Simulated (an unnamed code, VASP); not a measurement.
**Si in VASP and in the unnamed code**

```xyz
4
Lattice="3.7559 0.0000 0.0000 -1.8779 3.2527 0.0000 0.0000 0.0000 6.6915" Properties=species:S:1:pos:R:3 pbc="T T T"
Si    0.0000    2.1685    0.3896
Si    1.8779    1.0842    3.7353
Si    0.0000    2.1685    2.9562
Si    1.8779    1.0842    6.3019
```

Alike in both runs: task single point; functional PBE; k mesh 12 × 12 × 6; occupations gaussian, width 0.05 eV; no spin polarisation.

|  | VASP | unnamed code |
| --- | --- | --- |
| version | VASP 6.6.1 | unnamed code |
| potentials or method | VASP PAW PBE potentials, release 64 (Si), cutoff 520 eV | scalar-relativistic, plane waves, PAW |
| valence electrons in the cell | 16 | 16 |

|  | VASP | unnamed code | unnamed code less VASP |
| --- | --- | --- | --- |
| gap on the k mesh at the Fermi level (eV) | 0.75 | 0.75 | -0.005 |
| least direct gap on the mesh (eV) | 1.08 | 1.08 | -0.008 |
| pressure (GPa) | 1.5 | 1.6 | +0.06 |
| traceless stress, the component that is largest in VASP (GPa) | -11.09 | -11.09 | +0.007 |
| rms of the force components (eV/Å) | 0.674 | 0.678 | +0.0032 |

Atom by atom the forces differ by 0.003 eV/Å (rms over components). With one functional, cell and mesh, what is left measures potentials, basis and numerics.

Cost of the runs:

- unnamed code: 4.1 s of wall time on 2 threads of an Arm Neoverse N1, started by `dft run input.yaml --threads 2 --pin off --max-ram 4096MiB --backend cpu --events-out ev --progress --plain --runs-dir out`.

Each run was timed once on a shared host, so it is rough. A time includes anything else that the run computed. The unnamed code was a development build. These times show the scale of the cost.
